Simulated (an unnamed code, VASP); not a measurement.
# One calculation of ScIr, two programs

```
CELL_PARAMETERS angstrom
3.35578 0.00000 0.00000
0.00000 3.35578 0.00000
0.00000 0.00000 3.35578
ATOMIC_POSITIONS crystal
Sc 0.50000 0.50000 0.50000
Ir 0.00000 0.00000 0.00000
```

Alike in both runs: task single point; functional LDA; k mesh 14 × 14 × 14; occupations gaussian, width 0.1 eV; no spin polarisation.

|  | VASP | unnamed code |
| --- | --- | --- |
| version | VASP 6.6.1 | unnamed code |
| potentials or method | VASP PAW LDA potentials, release 64 (Sc_sv, Ir), cutoff 520 eV | scalar-relativistic, plane waves, PAW |
| valence electrons in the cell | 20 | 28 |

```tsv
	VASP	unnamed code	unnamed code less VASP
gap on the k mesh at the Fermi level (eV)	none	none	-
pressure (GPa)	-23.0	-23.5	-0.50
```

LDA's correlation is that of Perdew and Zunger in VASP and of Perdew and Wang (1992) in the unnamed code. A gap of «none» marks a metal or a gap that the smearing closes. VASP's potentials hold 20 valence electrons a cell and the unnamed code's 28, so a difference there can come from the potentials and not from the codes.

Neither program's run includes spin-orbit coupling.
